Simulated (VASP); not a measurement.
# CaHCl (P4/nmm) in VASP: a series of runs

CaHCl is run at these levels: PBE; tasks: single point, electric field gradients.

Everything below comes from runs of VASP 6.6.1. Logs are shortened: lines on timing, memory, paths and dates and some standing lists are left out, and cuts for length are marked.

### Step 1. The cell of the first run

It takes space group P4/nmm (No. 129, tetragonal). Conventional cell: a = 3.851 Å, b = 3.851 Å, c = 6.861 Å, α = 90.00°, β = 90.00°, γ = 90.00°. Within 3.1 Å of Ca (site symmetry 4mm) lie 4 H at 2.17 Å and 5 Cl at 2.93 to 3.09 Å. Within 2.9 Å of H (site symmetry -4m2) lie 4 Ca at 2.17 Å and 4 H at 2.72 Å and 4 Cl at 2.84 Å. Cl (site symmetry 4mm) has 4 H at 2.84 Å and 6 Ca at 2.93 to 3.77 Å and 8 Cl at 3.82 to 3.85 Å within 3.9 Å.

### Step 2. Single point, PBE

Contents of POSCAR:

```
CaHCl
1.0
    3.8510000000      0.0000000000      0.0000000000
    0.0000000000      3.8510000000      0.0000000000
    0.0000000000      0.0000000000      6.8610000000
Ca H Cl
2 2 2
Direct
    0.0000000000      0.5000000000      0.1460000000
    0.5000000000      0.0000000000      0.8540000000
    0.0000000000      0.0000000000      0.0000000000
    0.5000000000      0.5000000000      0.0000000000
    0.0000000000      0.5000000000      0.6950000000
    0.5000000000      0.0000000000      0.3050000000
```

Contents of INCAR.step1:

```
SYSTEM = CaHCl
  PREC = Accurate
  ENCUT = 520
  EDIFF = 1E-7
  ISMEAR = -1
  SIGMA = 0.03
  LREAL = .FALSE.
  LASPH = .TRUE.
  NELM = 100
  ALGO = Normal
  ISIF = 2
  LWAVE = .FALSE.
  LCHARG = .TRUE.
  GGA = PE
  NBANDS = 27
```

Contents of KPOINTS.step1:

```
Automatic mesh
0
G
  6 6 4
  0 0 0
```

Contents of INCAR.step2:

```
SYSTEM = CaHCl
  PREC = Accurate
  ENCUT = 520
  EDIFF = 1E-7
  ISMEAR = -5
  SIGMA = 0.03
  LREAL = .FALSE.
  LASPH = .TRUE.
  NELM = 100
  ALGO = Normal
  ISIF = 2
  LWAVE = .FALSE.
  LCHARG = .FALSE.
  GGA = PE
  LORBIT = 10
  NBANDS = 27
  NEDOS = 2001
  ICHARG = 11
```

Contents of KPOINTS.step2:

```
Automatic mesh
0
G
  9 9 6
  0 0 0
```

Potentials or basis: VASP PAW PBE potentials, release 64 (Ca_sv, H, Cl).

Launch:

```console
$ cat potpaw_PBE.64/Ca_sv/POTCAR potpaw_PBE.64/H/POTCAR potpaw_PBE.64/Cl/POTCAR > POTCAR
$ cp INCAR.step1 INCAR
$ cp KPOINTS.step1 KPOINTS
$ mpirun -np 1 vasp_std > vasp.out
$ cp INCAR.step2 INCAR
$ cp KPOINTS.step2 KPOINTS
$ mpirun -np 1 vasp_std > vasp.out
```

OUTCAR:

```text
SYSTEM = CaHCl
   PREC = Accurate
   ENCUT = 520
   EDIFF = 1E-7
   ISMEAR = -5
   LREAL = .FALSE.
   LASPH = .TRUE.
   NELM = 100
   ISIF = 2
   GGA = PE
   LORBIT = 10
   ICHARG = 11

 ion  position               nearest neighbor table
   1  0.000  0.500  0.146-
   2  0.500  0.000  0.854-
   3  0.000  0.000  0.000-
   4  0.500  0.500  0.000-
   5  0.000  0.500  0.695-
   6  0.500  0.000  0.305-

  LATTYP: Found a simple tetragonal cell.
 ALAT       =     3.8510000000
 C/A-ratio  =     1.7816151649

  Lattice vectors:

 A1 = (   3.8510000000,   0.0000000000,   0.0000000000)
 A2 = (   0.0000000000,   3.8510000000,   0.0000000000)
 A3 = (   0.0000000000,   0.0000000000,   6.8610000000)

Analysis of symmetry for initial positions (statically):
=====================================================================
 Subroutine PRICEL returns:
 Original cell was already a primitive cell.

 Routine SETGRP: Setting up the symmetry group for a
 simple tetragonal supercell.

 Subroutine GETGRP returns: Found 16 space group operations
 (whereof  8 operations were pure point group operations)
 out of a pool of 16 trial point group operations.

The static configuration has the point symmetry D_2d.
 The point group associated with its full space group is D_4h.

Analysis of symmetry for dynamics (positions and initial velocities):
=====================================================================
 Subroutine PRICEL returns:
 Original cell was already a primitive cell.

 Routine SETGRP: Setting up the symmetry group for a
 simple tetragonal supercell.

 Subroutine GETGRP returns: Found 16 space group operations
 (whereof  8 operations were pure point group operations)
 out of a pool of 16 trial point group operations.

The dynamic configuration has the point symmetry D_2d.
 The point group associated with its full space group is D_4h.

 Subroutine INISYM returns: Found 16 space group operations
 (whereof  8 operations are pure point group operations),
 and found     1 'primitive' translations

----------------------------------------------------------------------------------------

                                     Primitive cell

  volume of cell :     101.7500

  direct lattice vectors                    reciprocal lattice vectors
     3.851000000  0.000000000  0.000000000     0.259672812  0.000000000  0.000000000
     0.000000000  3.851000000  0.000000000     0.000000000  0.259672812  0.000000000
     0.000000000  0.000000000  6.861000000     0.000000000  0.000000000  0.145751348

  length of vectors
     3.851000000  3.851000000  6.861000000     0.259672812  0.259672812  0.145751348

  position of ions in fractional coordinates (direct lattice)
     0.000000000  0.500000000  0.146000000
     0.500000000  0.000000000  0.854000000
     0.000000000  0.000000000  0.000000000
     0.500000000  0.500000000  0.000000000
     0.000000000  0.500000000  0.695000000
     0.500000000  0.000000000  0.305000000

  ion indices of the primitive-cell ions
   primitive index   ion index
                 1           1
                 2           2
                 3           3
                 4           4
                 5           5
                 6           6

----------------------------------------------------------------------------------------

 KPOINTS: Automatic mesh

Automatic generation of k-mesh.
 Grid dimensions read from file:
 generate k-points for:    9    9    6

 Generating k-lattice:

  Cartesian coordinates                     Fractional coordinates (reciprocal lattice)
     0.028852535  0.000000000  0.000000000     0.111111111  0.000000000  0.000000000
     0.000000000  0.028852535  0.000000000     0.000000000  0.111111111  0.000000000
     0.000000000  0.000000000  0.024291891     0.000000000  0.000000000  0.166666667

  Length of vectors
     0.028852535  0.028852535  0.024291891

  Shift w.r.t. Gamma in fractional coordinates (k-lattice)
     0.000000000  0.000000000  0.000000000

 TETIRR: Found    723 inequivalent tetrahedra from     2916

 Subroutine IBZKPT returns following result:
 ===========================================

 Found     60 irreducible k-points:

 Following reciprocal coordinates:
            Coordinates               Weight
  0.000000  0.000000  0.000000      1.000000
  0.111111  0.000000  0.000000      4.000000
  0.222222  0.000000  0.000000      4.000000
  0.333333  0.000000  0.000000      4.000000
  0.444444  0.000000  0.000000      4.000000
  0.111111  0.111111  0.000000      4.000000
[... 16 lines left out ...]
  0.333333  0.111111  0.166667     16.000000
  0.444444  0.111111  0.166667     16.000000
 [... further k-points ...]
   k-points           NKPTS =     60   k-points in BZ     NKDIM =     60   number of bands    NBANDS=     27
   number of dos      NEDOS =   2001   number of ions     NIONS =      6
   total plane-waves  NPLWV =  48600
   dimension x,y,z NGX =    30 NGY =   30 NGZ =   54
   dimension x,y,z NGXF=    60 NGYF=   60 NGZF=  108
   ions per type =               2   2   2
   NGX,Y,Z   is equivalent  to a cutoff of  12.95, 12.95, 13.08 a.u.
   NGXF,Y,Z  is equivalent  to a cutoff of  25.90, 25.90, 26.17 a.u.
 SYSTEM =  CaHCl
   PREC   = accura    normal or accurate (medium, high low for compatibility)
   ISTART =      0    job   : 0-new  1-cont  2-samecut
   ICHARG =     11    charge: 1-file 2-atom 10-const
   ISPIN  =      1    spin polarized calculation?
   LNONCOLLINEAR =      F non collinear calculations
   LSORBIT =      F    spin-orbit coupling
   LASPH  =      T    aspherical Exc in radial PAW
   ENCUT  =  520.0 eV  38.22 Ry    6.18 a.u.   7.16  7.16 12.76*2*pi/ulx,y,z
   NELM   =    100;   NELMIN=  2; NELMDL=  0     # of ELM steps
   EDIFF  = 0.1E-06   stopping-criterion for ELM
   LREAL  =      F    real-space projection
   EDIFFG = 0.1E-05   stopping-criterion for IOM
   NSW    =      0    number of steps for IOM
   IBRION =     -1    ionic relax: 0-MD 1-quasi-New 2-CG
   NFREE  =      0    steps in history (QN), initial steepest desc. (CG)
   ISIF   =      2    stress and relaxation
   ISYM   =      2    0-nonsym 1-usesym 2-fastsym
   POTIM  = 0.5000    time-step for ionic-motion
   TEBEG  =    0.0;   TEEND  =   0.0 temperature during run
   PSTRESS=    0.0 pullay stress
   NELECT =      36.0000    total number of electrons
   NUPDOWN=      -1.0000    fix difference up-down
   EMIN   =  10.00;   EMAX   =-10.00  energy-range for DOS
   EFERMI =   0.00;   METHOD = LEGACY
   ISMEAR =    -5;   SIGMA  =   0.03  broadening in eV -4-tet -1-fermi 0-gaus
   EFERMI_NEDOS =   21; number of points for ismear=-14 and -15
   IALGO  =     38    algorithm
   IMIX   =      4    mixing-type and parameters
     AMIX     =   0.40;   BMIX     =  1.00
     AMIX_MAG =   1.60;   BMIX_MAG =  1.00
  volume/ion in A,a.u.               =      16.96       114.44
  Fermi-wavevector in a.u.,A,eV,Ry     =   1.157882  2.188079 18.241194  1.340690
  Thomas-Fermi vector in A             =   2.294489
   LORBIT       =     10    0 simple, 1 ext, 2 COOP (PROOUT), +10 PAW based schemes
   GGA     = PE    functional components
   LHFCALC =     F    Hartree Fock is set to
   AEXX    =    0.0000 exact exchange contribution
   IVDW    =     0    specifies the selected vdW correction
   LEPSILON=     F    determine dielectric tensor
   LRPA    =     F    only Hartree local field effects (RPA)
 non-spin polarized calculation
 Fermi weights with tetrahedron method with Bloechl corrections
  energy-cutoff  :      520.00
  volume of cell :      101.75
 maximum number of plane-waves:      2774
 NGX is ok and might be reduce to    30

 number of electron      36.0000014 magnetization

 Free energy of the ion-electron system (eV)
  ---------------------------------------------------
  ext. energy  EPLUGINS =         0.00000000
  ---------------------------------------------------
  free energy    TOTEN  =       -22.80665096 eV

  energy without entropy =      -22.80665096  energy(sigma->0) =      -22.80665096

 E-fermi :   1.7425     XC(G=0):  -9.0972

 val. band max:        1.7282373753   @ k =   0.0000   0.0000   0.5000
 cond. band min:       6.0791327830   @ k =   0.0000   0.0000   0.5000
 fundamental gap:      4.3508954076
 Fermi energy:         1.7424570954

 k-point     1 :       0.0000    0.0000    0.0000
  band No.  band energies     occupation
      1     -37.1057      2.00000
      2     -37.0406      2.00000
      3     -18.2847      2.00000
      4     -18.1370      2.00000
      5     -18.1370      2.00000
      6     -18.0984      2.00000
[... 19 lines left out ...]
     26       8.6384      0.00000
     27       9.0322      0.00000

 k-point     2 :       0.1111    0.0000    0.0000
  band No.  band energies     occupation
      1     -37.1029      2.00000
      2     -37.0417      2.00000
      3     -18.2845      2.00000
      4     -18.1819      2.00000
      5     -18.1308      2.00000
      6     -18.0696      2.00000
[... 19 lines left out ...]
     26       8.5850      0.00000
     27       8.8721      0.00000

 k-point     3 :       0.2222    0.0000    0.0000
  band No.  band energies     occupation
      1     -37.0950      2.00000
      2     -37.0451      2.00000
      3     -18.2895      2.00000
      4     -18.2468      2.00000
      5     -18.1132      2.00000
      6     -18.0454      2.00000
[... 594 lines left out ...]
      1     -37.0820      2.00000
      2     -37.0513      2.00000
      3     -18.3064      2.00000
      4     -18.2935      2.00000
      5     -18.1210      2.00000
      6     -18.0633      2.00000
[... 19 lines left out ...]
     26       8.6683      0.00000
     27       9.0204      0.00000

 k-point    24 :       0.4444    0.1111    0.1667
  band No.  band energies     occupation
      1     -37.0703      2.00000
      2     -37.0597      2.00000
      3     -18.3259      2.00000
      4     -18.3250      2.00000
      5     -18.0927      2.00000
      6     -18.0742      2.00000
[... 19 lines left out ...]
     26       8.8368      0.00000
     27       8.8951      0.00000

 [... further k-points ...]
[... 5 lines left out ...]
  --------------------------------------------------------------------------------------
  -------------------------------------------------------------------------------------
  Total        2.0563976      2.0563976      3.7248778      0.0000000      0.0000000      0.0000000
  in kB       32.3804754     32.3804754     58.6527191      0.0000000      0.0000000      0.0000000
  external PRESSURE =      41.1378900 kB  Pullay stress =       0.0000000 kB

 VOLUME and BASIS-vectors are now :
 -----------------------------------------------------------------------------
  energy-cutoff  :      520.00
  volume of cell :      101.75
      direct lattice vectors                 reciprocal lattice vectors
     3.851000000  0.000000000  0.000000000     0.259672812  0.000000000  0.000000000
     0.000000000  3.851000000  0.000000000     0.000000000  0.259672812  0.000000000
     0.000000000  0.000000000  6.861000000     0.000000000  0.000000000  0.145751348

 POSITION                                       TOTAL-FORCE (eV/Angst)
 -----------------------------------------------------------------------------------
      0.00000      1.92550      1.00171         0.000000      0.000000      1.161353
      1.92550      0.00000      5.85929         0.000000     -0.000000     -1.161353
      0.00000      0.00000      0.00000         0.000000      0.000000      0.000000
      1.92550      1.92550      0.00000         0.000000      0.000000      0.000000
      0.00000      1.92550      4.76840         0.000000     -0.000000     -0.438366
      1.92550      0.00000      2.09260         0.000000      0.000000      0.438366
 -----------------------------------------------------------------------------------
    total drift:                                0.000000     -0.000000      0.000000

  FREE ENERGIE OF THE ION-ELECTRON SYSTEM (eV)
  ---------------------------------------------------
  free  energy   TOTEN  =       -22.8066509599 eV

  energy  without entropy=      -22.8066509599  energy(sigma->0) =      -22.80665096

 total charge

# of ion       s       p       d       tot
------------------------------------------
    1        2.032   5.859   0.271   8.163
    2        2.032   5.859   0.271   8.163
    3        0.590   0.003   0.000   0.593
    4        0.590   0.003   0.000   0.593
    5        1.594   3.564   0.000   5.158
    6        1.594   3.564   0.000   5.158
--------------------------------------------------
tot          8.434  18.853   0.543  27.829
```

Run time: 2 min. Hardware: 1 thread of Intel Xeon 6975P-C (Granite Rapids), shared host; peak memory 0.29 GiB.

Results:

| Item | Value |
| --- | --- |
| Valence electrons inside the program's atomic spheres | Ca 8.16; H 0.59; Cl 5.16 |

Levels at points of the mesh, in eV from the valence-band top:
```tsv
k point	band 14	band 15	band 16	band 17	band 18	band 19	band 20	band 21	band 22	band 23
(0.00, 0.00, 0.00)	-1.98	-1.70	-1.70	-1.37	-0.91	4.52	4.96	4.96	5.13	5.69
(0.00, 0.00, 0.50)	-2.03	-1.66	-1.66	-1.36	0.00	4.35	4.82	5.02	5.02	5.71
```

### Step 3. Electric field gradients, PBE

Contents of INCAR:

```
PREC = Accurate
ENCUT = 520
EDIFF = 1E-8
ISMEAR = -1
SIGMA = 0.03
LREAL = False
LASPH = True
NELM = 100
ALGO = Normal
ISIF = 2
LWAVE = False
LCHARG = False
GGA = PE
LEFG = True
NBANDS = 27
```

Contents of KPOINTS:

```
regular mesh
0
Gamma
  6 6 4
```

POSCAR is that of step 2.

Potentials or basis: VASP PAW PBE potentials, release 64 (Ca_sv, H, Cl).

Launch:

```console
$ cat potpaw_PBE.64/Ca_sv/POTCAR potpaw_PBE.64/H/POTCAR potpaw_PBE.64/Cl/POTCAR > POTCAR
$ mpirun -np 1 vasp_std > vasp.out
```

OUTCAR:

```text
PREC = Accurate
   ENCUT = 520
   EDIFF = 1E-8
   ISMEAR = -1
   LREAL = False
   LASPH = True
   NELM = 100
   ISIF = 2
   GGA = PE

 ion  position               nearest neighbor table
   1  0.000  0.500  0.146-
   2  0.500  0.000  0.854-
   3  0.000  0.000  0.000-
   4  0.500  0.500  0.000-
   5  0.000  0.500  0.695-
   6  0.500  0.000  0.305-

  LATTYP: Found a simple tetragonal cell.
 ALAT       =     3.8510000000
 C/A-ratio  =     1.7816151649

  Lattice vectors:

 A1 = (   3.8510000000,   0.0000000000,   0.0000000000)
 A2 = (   0.0000000000,   3.8510000000,   0.0000000000)
 A3 = (   0.0000000000,   0.0000000000,   6.8610000000)
[... 955 lines left out ...]
   2     -12.982   -12.982    25.963    -0.000     0.000    -0.000
   3       0.831     0.831    -1.662     0.000     0.000    -0.000
   4       0.831     0.831    -1.662    -0.000     0.000     0.000
   5       6.187     6.187   -12.374     0.000    -0.000    -0.000
   6       6.187     6.187   -12.374    -0.000    -0.000     0.000
---------------------------------------------------------------------

 Electric field gradients after diagonalization (V/A^2)
 (convention: |V_zz| > |V_xx| > |V_yy|)
----------------------------------------------------------------------
 ion       V_xx      V_yy      V_zz     asymmetry (V_yy - V_xx)/ V_zz
----------------------------------------------------------------------
   1     -12.982   -12.982    25.963       0.000
   2     -12.982   -12.982    25.963       0.000
   3       0.831     0.831    -1.662       0.000
   4       0.831     0.831    -1.662       0.000
   5       6.187     6.187   -12.374       0.000
   6       6.187     6.187   -12.374       0.000
----------------------------------------------------------------------

           NMR quadrupolar parameters

 Cq : quadrupolar parameter    Cq=e*Q*V_zz/h
 eta: asymmetry parameters     (V_yy - V_xx)/ V_zz
 Q  : nuclear electric quadrupole moment in mb (millibarn)
----------------------------------------------------------------------
 ion       Cq(MHz)       eta       Q (mb)
----------------------------------------------------------------------
   1       0.063       0.000       1.000
   2       0.063       0.000       1.000
   3      -0.004       0.000       1.000
   4      -0.004       0.000       1.000
   5      -0.030       0.000       1.000
   6      -0.030       0.000       1.000
----------------------------------------------------------------------
```

Wall time 82 s (1 thread of Intel Xeon 6975P-C (Granite Rapids), shared host); peak memory 0.25 GiB.

What came out:

```
Free energy                             : -22.8066 eV
Pressure                                : 4.1 GPa
Largest force                           : 1.161 eV/Å
Band gap on the k mesh                  : 4.35 eV
Largest electric field gradient by atom : Ca +26.0; H -1.7; Cl -12.4 V/Å²
```

Forces in eV/Å, atoms in the order of the input:
```
Ca   0.000  0.000  1.161
Ca   0.000  0.000 -1.161
H    0.000  0.000  0.000
H    0.000  0.000  0.000
Cl   0.000  0.000 -0.438
Cl   0.000  0.000  0.438
```

Stress tensor (GPa, compression positive):
```
3.24 0.00 0.00
0.00 3.24 0.00
0.00 0.00 5.87
```

Levels at points of the mesh, in eV from the valence-band top:
```csv
k point,band 16,band 17,band 18,band 19,band 20,band 21
"(0.00, 0.00, 0.00)",-1.70,-1.37,-0.91,4.52,4.97,4.97
"(0.50, 0.00, 0.00)",-1.95,-0.38,-0.38,5.03,5.03,5.10
"(0.50, 0.50, 0.00)",-2.29,-1.21,-1.21,4.55,4.55,6.67
"(0.00, 0.00, 0.50)",-1.66,-1.36,0.00,4.35,4.82,5.02
"(0.50, 0.00, 0.50)",-1.95,-0.86,-0.86,5.27,5.27,5.56
"(0.50, 0.50, 0.50)",-2.39,-1.01,-1.01,5.43,5.43,6.54
```

Electric field gradients, principal values (V/Å²):
| atom | least | middle | greatest (by size) |
| --- | --- | --- | --- |
| 1 Ca | -12.982 | -12.982 | 25.963 |
| 2 Ca | -12.982 | -12.982 | 25.963 |
| 3 H | 0.831 | 0.831 | -1.662 |
| 4 H | 0.831 | 0.831 | -1.662 |
| 5 Cl | 6.187 | 6.187 | -12.374 |
| 6 Cl | 6.187 | 6.187 | -12.374 |

Caveat: the cell stands under pressure; without QUAD_EFG the Cq values of the log hold for a quadrupole moment of 1 mb, not for the nuclei; forces of over 1 eV/Å act on the atoms, so gaps and moduli don't describe the material at rest. As with any semilocal functional, this PBE gap is likely too small.
